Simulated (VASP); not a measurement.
# Ba2Ni3N2 (Aea2) in VASP: further runs, part 2 of 2

VASP 6.6.1. Earlier steps stand in the parts before.

## Step 3: Relaxation of cell and atoms, PBEsol

This run uses another cell than the first one, of 19.02 Å³/atom, 0.972 times its volume.

Contents of INCAR:

```
SYSTEM = Ba2Ni3N2
ALGO = Normal
EDIFF = 1E-7
EDIFFG = -0.005
ENCUT = 600
GGA = PS
IBRION = 2
ISIF = 3
ISMEAR = 1
KPAR = 8
LASPH = .TRUE.
LCHARG = .FALSE.
LREAL = .FALSE.
LWAVE = .FALSE.
NELM = 80
NSW = 90
PREC = Accurate
SIGMA = 0.1
```

Contents of KPOINTS:

```
k-points
0
G
  6 6 6
  0 0 0
```

Contents of POSCAR:

```
Ba2Ni3N2                                
1.0
    7.3405925722      0.0000000000      0.0000000000
    0.0000000000      5.1681816184      3.5094326215
    0.0000000000     -5.1681816184      3.5094326215
  Ba              Ni              N             
     4     6     4
Direct
     0.5925213361112748    0.3348818267705394    0.6688925687326878
     0.4074786638887251    0.6688925687326878    0.3348818267705394
     0.0925213361112748    0.1688925687326878    0.8348818267705392
     0.9074786638887252    0.8348818267705392    0.1688925687326878
     0.7424528713948781    0.3259307105101087    0.1709528727946936
     0.2575471286051217    0.1709528727946936    0.3259307105101087
     0.2424528713948782    0.6709528727946940    0.8259307105101087
     0.7575471286051219    0.8259307105101087    0.6709528727946940
     0.5000000000000000    0.0272034899004387    0.0272034899004387
     0.0000000000000000    0.5272034899004387    0.5272034899004387
     0.7232281106273877    0.0719250027689062    0.9207135385226246
     0.2767718893726124    0.9207135385226246    0.0719250027689062
     0.2232281106273875    0.4207135385226248    0.5719250027689065
     0.7767718893726123    0.5719250027689065    0.4207135385226248
```

Potentials or basis: VASP PAW PBE potentials, release 64 (Ba_sv, Ni, N).

Command:

```bash
> cat potpaw_PBE.64/Ba_sv/POTCAR potpaw_PBE.64/Ni/POTCAR potpaw_PBE.64/N/POTCAR > POTCAR
> mpirun -np 8 vasp_std > vasp.out
```

OUTCAR:

```text
SYSTEM = Ba2Ni3N2
   EDIFF = 1E-7
   EDIFFG = -0.005
   ENCUT = 600
   GGA = PS
   IBRION = 2
   ISIF = 3
   ISMEAR = 1
   LASPH = .TRUE.
   LREAL = .FALSE.
   NELM = 80
   NSW = 90
   PREC = Accurate

 ion  position               nearest neighbor table
   1  0.593  0.335  0.669-  11 2.83  14 2.85  13 2.87   6 3.17   7 3.23   5 3.28   8 3.29   5 3.34
                             8 3.41  10 3.46   9 3.51   2 3.71   9 3.81   3 4.05   3 4.05   2 4.14
   2  0.407  0.669  0.335-  12 2.83  13 2.85  14 2.87   5 3.17   8 3.23   6 3.28   7 3.29   6 3.34
                             7 3.41  10 3.46   9 3.51   1 3.71   9 3.81   4 4.05   4 4.05   1 4.14
   3  0.093  0.169  0.835-  13 2.83  12 2.85  11 2.87   8 3.17   5 3.23   7 3.28   6 3.29   7 3.34
                             6 3.41   9 3.46  10 3.51   4 3.71  10 3.81   1 4.05   1 4.05   4 4.14
   4  0.907  0.835  0.169-  14 2.83  11 2.85  12 2.87   7 3.17   6 3.23   8 3.28   5 3.29   8 3.34
                             5 3.41   9 3.46  10 3.51   3 3.71  10 3.81   2 4.05   2 4.05   3 4.14
   5  0.742  0.326  0.171-  14 1.76  11 1.78   9 2.49  10 2.84   2 3.17   3 3.23   1 3.28   4 3.29
                             1 3.34   4 3.41
   6  0.258  0.171  0.326-  13 1.76  12 1.78   9 2.49  10 2.84   1 3.17   4 3.23   2 3.28   3 3.29
                             2 3.34   3 3.41
   7  0.242  0.671  0.826-  12 1.76  13 1.78  10 2.49   9 2.84   4 3.17   1 3.23   3 3.28   2 3.29
                             3 3.34   2 3.41
   8  0.758  0.826  0.671-  11 1.76  14 1.78  10 2.49   9 2.84   3 3.17   2 3.23   4 3.28   1 3.29
                             4 3.34   1 3.41
   9  0.500  0.027  0.027-  11 1.83  12 1.83   5 2.49   6 2.49   7 2.84   8 2.84   3 3.46   4 3.46
                             1 3.51   2 3.51   2 3.81   1 3.81
[... 555 lines left out ...]
--------------------------------------- Ionic step        8  -------------------------------------------

 number of electron     120.0000008 magnetization

 Free energy of the ion-electron system (eV)
  ---------------------------------------------------
  ext. energy  EPLUGINS =         0.00000000
  ---------------------------------------------------
  free energy    TOTEN  =       -86.20786653 eV

  energy without entropy =      -86.20575579  energy(sigma->0) =      -86.20716295

 E-fermi :   4.7654     XC(G=0): -10.2938

 val. band max:        4.7634267944   @ k =   0.3333   0.1667   0.0000
 cond. band min:       4.7713913916   @ k =   0.3333   0.5000   0.0000
 fundamental gap:      0.0079645973
 Fermi energy:         4.7653752318

 k-point     1 :       0.0000    0.0000    0.0000
  band No.  band energies     occupation
      1     -23.2510      2.00000
      2     -23.1612      2.00000
      3     -23.1090      2.00000
      4     -23.0906      2.00000
      5     -11.0031      2.00000
      6     -10.9325      2.00000
[... 1789 lines left out ...]
     71       7.7218      0.00000
     72       7.7541      0.00000

 [... further k-points ...]

------------------------ aborting loop because EDIFF is reached ----------------------------------------

  FORCE on cell =-STRESS in cart. coord.  units (eV):
  Direction    XX          YY          ZZ          XY          YZ          ZX
  --------------------------------------------------------------------------------------
  -------------------------------------------------------------------------------------
  Total        0.0135188      0.0645749     -0.0478841      0.0000000      0.0000000      0.0000000
  in kB        0.0814259      0.3889457     -0.2884144      0.0000000      0.0000000      0.0000000
  external PRESSURE =       0.0606524 kB  Pullay stress =       0.0000000 kB
[... 29 lines left out ...]
  FREE ENERGIE OF THE ION-ELECTRON SYSTEM (eV)
  ---------------------------------------------------
  free  energy   TOTEN  =       -86.2078665344 eV

  energy  without entropy=      -86.2057557864  energy(sigma->0) =      -86.20716295

 reached required accuracy - stopping structural energy minimisation
```

OSZICAR:

```text
N       E                     dE             d eps       ncg     rms          rms(c)
DAV:   1     0.133023353586E+04    0.13302E+04   -0.56561E+04  7488   0.198E+03
DAV:   2     0.142909249930E+03   -0.11873E+04   -0.11407E+04  7664   0.474E+02
DAV:   3    -0.811346975511E+02   -0.22404E+03   -0.21520E+03  9552   0.216E+02
DAV:   4    -0.105901777081E+03   -0.24767E+02   -0.24150E+02 10968   0.613E+01
[... 81 lines left out ...]
DAV:   3    -0.862078708777E+02    0.84384E-05   -0.84554E-05 10808   0.832E-02    0.184E-02
DAV:   4    -0.862078707160E+02    0.16168E-06   -0.20985E-05 10920   0.646E-02    0.227E-02
DAV:   5    -0.862078672723E+02    0.34438E-05   -0.13847E-05 10976   0.570E-02    0.827E-03
DAV:   6    -0.862078665648E+02    0.70742E-06   -0.25275E-06 10984   0.158E-02    0.190E-03
DAV:   7    -0.862078665344E+02    0.30428E-07   -0.37745E-07  6584   0.474E-03
   8 F= -.86207867E+02 E0= -.86207163E+02  d E =-.323793E-04
```

Run time: 26 min. Hardware: 8 MPI ranks of Intel Xeon Platinum 8488C (Sapphire Rapids), shared host; peak memory 1.1 GiB.

What came out:

* Free energy: -86.2079 eV
* Relaxed volume: 19.00 Å³/atom
* Relaxed cell: a = 7.339 Å, b = 6.244 Å, c = 6.244 Å, α = 111.61°, β = 90.00°, γ = 90.00°
* Space group after relaxing (to 0.05 Å): Aea2 (No. 41)
* Energy gained by relaxing: 0.0 meV/atom
* Ionic steps: 8
* Pressure after relaxing: 0.0 GPa
* Largest force after relaxing: 0.004 eV/Å
* Band gap on the k mesh: none (metal or under the smearing width)

Forces on the atoms (eV/Å):
```
Ba   0.001  0.004  0.000
Ba  -0.001 -0.004  0.000
Ba   0.001 -0.004  0.000
Ba  -0.001  0.004  0.000
Ni  -0.002  0.003 -0.001
Ni   0.002 -0.003 -0.001
Ni  -0.002 -0.003 -0.001
Ni   0.002  0.003 -0.001
Ni   0.000  0.000  0.002
Ni   0.000  0.000  0.002
N    0.000  0.004  0.001
N    0.000 -0.004  0.001
N    0.000 -0.004  0.001
N    0.000  0.004  0.001
```

Step by step:
| step | energy change (eV) | largest force (eV/Å) | pressure (GPa) | volume (Å³) |
| --- | --- | --- | --- | --- |
| 1 | 0.0000 | 0.0095 | -0.06 | 266.28 |
| 2 | 0.0000 | 0.0114 | 0.05 | 265.99 |
| 3 | 0.0000 | 0.0084 | 0.01 | 266.10 |
| 4 | -0.0001 | 0.0074 | 0.00 | 266.07 |
| 5 | -0.0001 | 0.0205 | 0.02 | 265.98 |
| 6 | -0.0001 | 0.0145 | 0.02 | 266.01 |
| 7 | -0.0001 | 0.0116 | 0.01 | 266.01 |
| 8 | -0.0001 | 0.0044 | 0.01 | 266.00 |

Final structure:
```
CELL_PARAMETERS angstrom
7.33877 0.00000 0.00000
0.00000 5.16465 3.50906
0.00000 -5.16465 3.50906
ATOMIC_POSITIONS crystal
Ba 0.59260 0.33499 0.66888
Ba 0.40740 0.66888 0.33499
Ba 0.09260 0.16888 0.83499
Ba 0.90740 0.83499 0.16888
Ni 0.74256 0.32611 0.17069
Ni 0.25744 0.17069 0.32611
Ni 0.24256 0.67069 0.82611
Ni 0.75744 0.82611 0.67069
Ni 0.50000 0.02724 0.02724
Ni 0.00000 0.52724 0.52724
N 0.72313 0.07207 0.92052
N 0.27687 0.92052 0.07207
N 0.22313 0.42052 0.57207
N 0.77687 0.57207 0.42052
```

Caveat: the PAW data sets were made with another functional, which shifts forces and pressure a little; the run has no spin polarisation. The run has no spin-orbit coupling, so splittings on Ba are missing.

## Step 4: Relaxation of cell and atoms, LDA

Contents of INCAR:

```
PREC = Accurate
ENCUT = 600
EDIFF = 1E-6
ISMEAR = 1
SIGMA = 0.1
LREAL = False
LASPH = True
NELM = 80
ALGO = Normal
ISIF = 3
LWAVE = False
LCHARG = False
GGA = CA
IBRION = 2
NSW = 90
EDIFFG = -0.01
KPAR = 8
```

Contents of KPOINTS:

```
Automatic mesh
0
Gamma
  6 6 6
```

Contents of POSCAR:

```
Ba2Ni3N2
1.0
    7.4325255500      0.0000000000      0.0000000000
    0.0000000000      5.2232578700      3.5265322500
    0.0000000000     -5.2232578700      3.5265322500
Ba Ni N
4 6 4
Direct
    0.5908555700      0.3337084300      0.6693630800
    0.4091444300      0.6693630800      0.3337084300
    0.0908555700      0.1693630800      0.8337084300
    0.9091444300      0.8337084300      0.1693630800
    0.7422039200      0.3248772500      0.1719024100
    0.2577960800      0.1719024100      0.3248772500
    0.2422039200      0.6719024100      0.8248772500
    0.7577960800      0.8248772500      0.6719024100
    0.5000000000      0.0280956000      0.0280956000
    0.0000000000      0.5280956000      0.5280956000
    0.7226219900      0.0702298600      0.9223233800
    0.2773780100      0.9223233800      0.0702298600
    0.2226219900      0.4223233800      0.5702298600
    0.7773780100      0.5702298600      0.4223233800
```

Potentials or basis: VASP PAW LDA potentials, release 64 (Ba_sv, Ni, N).

Command:

```bash
> cat potpaw_LDA.64/Ba_sv/POTCAR potpaw_LDA.64/Ni/POTCAR potpaw_LDA.64/N/POTCAR > POTCAR
> mpirun -np 8 vasp_std > vasp.out
```

It took 1.5 h on 8 MPI ranks of Intel Xeon Platinum 8559C (Emerald Rapids), shared host; peak memory 1.1 GiB.

The run converged. Its results:

| Quantity | Value |
| --- | --- |
| Free energy | -91.8454 eV |
| Relaxed volume | 18.43 Å³/atom |
| Relaxed cell | a = 7.238 Å, b = 6.193 Å, c = 6.193 Å, α = 111.68°, β = 90.00°, γ = 90.00° |
| Space group after relaxing (to 0.05 Å) | Aea2 (No. 41) |
| Energy gained by relaxing | 17.7 meV/atom |
| Ionic steps | 35 |
| Pressure after relaxing | 0.0 GPa |
| Largest force after relaxing | 0.009 eV/Å |
| Band gap on the k mesh | none (metal or under the smearing width) |

Forces in eV/Å, atoms in the order of the input:
```
Ba  -0.004  0.006 -0.004
Ba   0.004 -0.006 -0.004
Ba  -0.004 -0.006 -0.004
Ba   0.004  0.006 -0.004
Ni   0.003  0.005  0.005
Ni  -0.003 -0.005  0.005
Ni   0.003 -0.005  0.005
Ni  -0.003  0.005  0.005
Ni   0.000  0.000  0.008
Ni   0.000  0.000  0.008
N    0.002  0.000 -0.004
N   -0.002  0.000 -0.004
N    0.002  0.000 -0.004
N   -0.002  0.000 -0.004
```

Step by step:
| step | energy change (eV) | largest force (eV/Å) | pressure (GPa) | volume (Å³) |
| --- | --- | --- | --- | --- |
| 1 | 0.0000 | 0.2199 | -4.98 | 273.81 |
| 2 | -0.0551 | 0.4216 | 4.67 | 250.41 |
| 3 | -0.2215 | 0.1195 | -0.23 | 260.86 |
| 4 | -0.2423 | 0.1413 | -0.06 | 259.02 |
| 5 | -0.2426 | 0.1521 | -0.03 | 258.76 |
| 6 | -0.2449 | 0.1300 | -0.01 | 258.30 |
| 7 | -0.2452 | 0.0992 | -0.02 | 258.42 |
| 8 | -0.2459 | 0.0628 | -0.04 | 258.17 |
| 9 | -0.2462 | 0.0193 | -0.02 | 258.26 |
| 10 | -0.2463 | 0.0165 | 0.01 | 258.19 |
| 11 | -0.2465 | 0.0167 | 0.08 | 257.98 |
| 12 | -0.2467 | 0.0179 | 0.07 | 258.06 |
| 13 | -0.2467 | 0.0215 | -0.08 | 258.31 |
| 14 | -0.2468 | 0.0206 | -0.08 | 258.25 |
| 15 | -0.2467 | 0.0194 | -0.04 | 258.17 |
| 16 | -0.2468 | 0.0201 | -0.03 | 258.20 |
| 17 | -0.2468 | 0.0204 | 0.00 | 258.22 |
| 18 | -0.2468 | 0.0205 | -0.02 | 258.24 |
| 19 | -0.2469 | 0.0191 | -0.09 | 258.25 |
| 20 | -0.2471 | 0.0158 | -0.06 | 258.31 |
| 21 | -0.2473 | 0.0218 | -0.08 | 258.41 |
| 22 | -0.2474 | 0.0197 | -0.09 | 258.36 |
| 23 | -0.2476 | 0.0200 | 0.01 | 258.19 |
| 24 | -0.2475 | 0.0269 | 0.15 | 257.87 |
| 25 | -0.2477 | 0.0239 | 0.12 | 257.98 |
| 26 | -0.2478 | 0.0239 | 0.08 | 257.99 |
| 27 | -0.2479 | 0.0234 | 0.03 | 258.03 |
| 28 | -0.2479 | 0.0275 | -0.05 | 258.10 |
| 29 | -0.2479 | 0.0224 | 0.00 | 258.07 |
| 30 | -0.2481 | 0.0189 | -0.02 | 258.08 |
| 31 | -0.2483 | 0.0215 | -0.04 | 258.14 |
| 32 | -0.2484 | 0.0124 | -0.02 | 258.06 |
| 33 | -0.2484 | 0.0159 | 0.02 | 258.04 |
| 34 | -0.2484 | 0.0117 | 0.04 | 258.01 |
| 35 | -0.2484 | 0.0088 | 0.05 | 257.98 |

Final structure:
```cif
data_structure
_symmetry_space_group_name_H-M 'P 1'
_symmetry_Int_Tables_number 1
_cell_length_a 7.2383
_cell_length_b 6.1930
_cell_length_c 6.1930
_cell_angle_alpha 111.675
_cell_angle_beta 90.000
_cell_angle_gamma 90.000
_cell_volume 257.98
loop_
_atom_site_label
_atom_site_type_symbol
_atom_site_fract_x
_atom_site_fract_y
_atom_site_fract_z
_atom_site_occupancy
Ba1 Ba 0.59431 0.33732 0.66917 1
Ba2 Ba 0.40569 0.66917 0.33732 1
Ba3 Ba 0.09431 0.16917 0.83732 1
Ba4 Ba 0.90569 0.83732 0.16917 1
Ni1 Ni 0.74139 0.32702 0.16857 1
Ni2 Ni 0.25861 0.16857 0.32702 1
Ni3 Ni 0.24139 0.66857 0.82702 1
Ni4 Ni 0.75861 0.82702 0.66857 1
Ni5 Ni 0.50000 0.02759 0.02759 1
Ni6 Ni 0.00000 0.52759 0.52759 1
N1 N 0.72241 0.07274 0.91809 1
N2 N 0.27759 0.91809 0.07274 1
N3 N 0.22241 0.41809 0.57274 1
N4 N 0.77759 0.57274 0.41809 1
```

Levels at points of the mesh, in eV from the Fermi level:
```csv
k point,band 58,band 59,band 60,band 61,band 62,band 63
"(0.00, 0.00, 0.00)",-0.63,-0.15,0.14,0.28,0.45,0.47
"(0.50, 0.00, 0.00)",-1.03,0.03,0.03,0.68,0.68,0.80
"(0.00, 0.50, 0.00)",-0.92,-0.43,-0.43,-0.23,-0.23,0.75
"(0.50, 0.50, 0.00)",-0.95,-0.61,-0.61,0.07,0.07,1.12
"(0.00, 0.50, 0.50)",-0.74,-0.02,0.18,0.24,0.25,0.45
"(0.50, 0.50, 0.50)",-0.90,0.07,0.07,0.42,0.42,0.55
```

Caveat: the run has no spin polarisation. Spin-orbit coupling is left out, which matters for the levels of Ba.
